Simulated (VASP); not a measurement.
Wanted: the native input for a VASP 6.6.1 run.

| Property | Result |
| --- | --- |
| Task | single point |
| Functional | r2SCAN |
| Potentials or basis | VASP PAW PBE potentials, release 64 (Cu_sv_GW, Pt_sv_GW) |
| Cutoff | 900 eV |
| k mesh | 9 × 9 × 9 |
| Occupations | fermi-dirac, width 0.1 eV |
| Spin | no spin polarisation |
| Dipole correction | no |
| Further INCAR settings | ALGO = Normal; EDIFF = 1e-06; NBANDS = 46 |

Cu3Pt:

```
Cu Pt
1.0
     3.73456    0.00000    0.00000
     0.00000    3.73456    0.00000
     0.00000    0.00000    3.73456
Cu Pt
3 1
Direct
  0.00000 0.50000 0.50000
  0.50000 0.00000 0.50000
  0.50000 0.50000 0.00000
  0.00000 0.00000 0.00000
```

These files were run (other wordings do the same):

POSCAR

```
Cu3Pt
1.0
    3.7345610000      0.0000000000      0.0000000000
    0.0000000000      3.7345610000      0.0000000000
    0.0000000000      0.0000000000      3.7345610000
Cu Pt
3 1
Direct
    0.0000000000      0.5000000000      0.5000000000
    0.5000000000      0.0000000000      0.5000000000
    0.5000000000      0.5000000000      0.0000000000
    0.0000000000      0.0000000000      0.0000000000
```

INCAR.step1

```
PREC = Accurate ; ENCUT = 900
ISMEAR = -1 ; SIGMA = 0.1
LREAL = False ; LASPH = True
NELM = 120 ; NBANDS = 46
GGA = PE ; ALGO = Normal
EDIFF = 1E-5 ; LWAVE = True
LCHARG = False ; GGA_COMPAT = False
```

INCAR.step2

```
PREC = Accurate ; ENCUT = 900
EDIFF = 1E-6 ; ISMEAR = -1
SIGMA = 0.1 ; LREAL = False
LASPH = True ; NELM = 120
ALGO = Normal ; ISIF = 2
LWAVE = False ; LCHARG = False
METAGGA = R2SCAN ; LMIXTAU = True
NBANDS = 46 ; ISTART = 1
GGA_COMPAT = False
```

KPOINTS

```
regular mesh
0
Gamma
  9 9 9
```

Potentials or basis: VASP PAW PBE potentials, release 64 (Cu_sv_GW, Pt_sv_GW).

Run with:

```bash
$ cat potpaw_PBE.64/Cu_sv_GW/POTCAR potpaw_PBE.64/Pt_sv_GW/POTCAR > POTCAR
$ cp INCAR.step1 INCAR
$ mpirun -np 1 vasp_std > vasp.out
$ cp INCAR.step2 INCAR
$ mpirun -np 1 vasp_std > vasp.out
```

Results of the run:

The pressure is -7.3 GPa and the band gap on the k mesh is zero (an odd number of electrons rules out a gap without spin polarisation).

Caveat: the cell stands under tension; the PAW data sets were made with another functional, which shifts forces and pressure a little; spin-orbit coupling is left out, which moves the levels of the heavy elements.

Run time: 18 min on 1 thread of AMD EPYC 7R43 64-Core Processor (Zen 3) (shared host), peak memory 0.36 GiB.
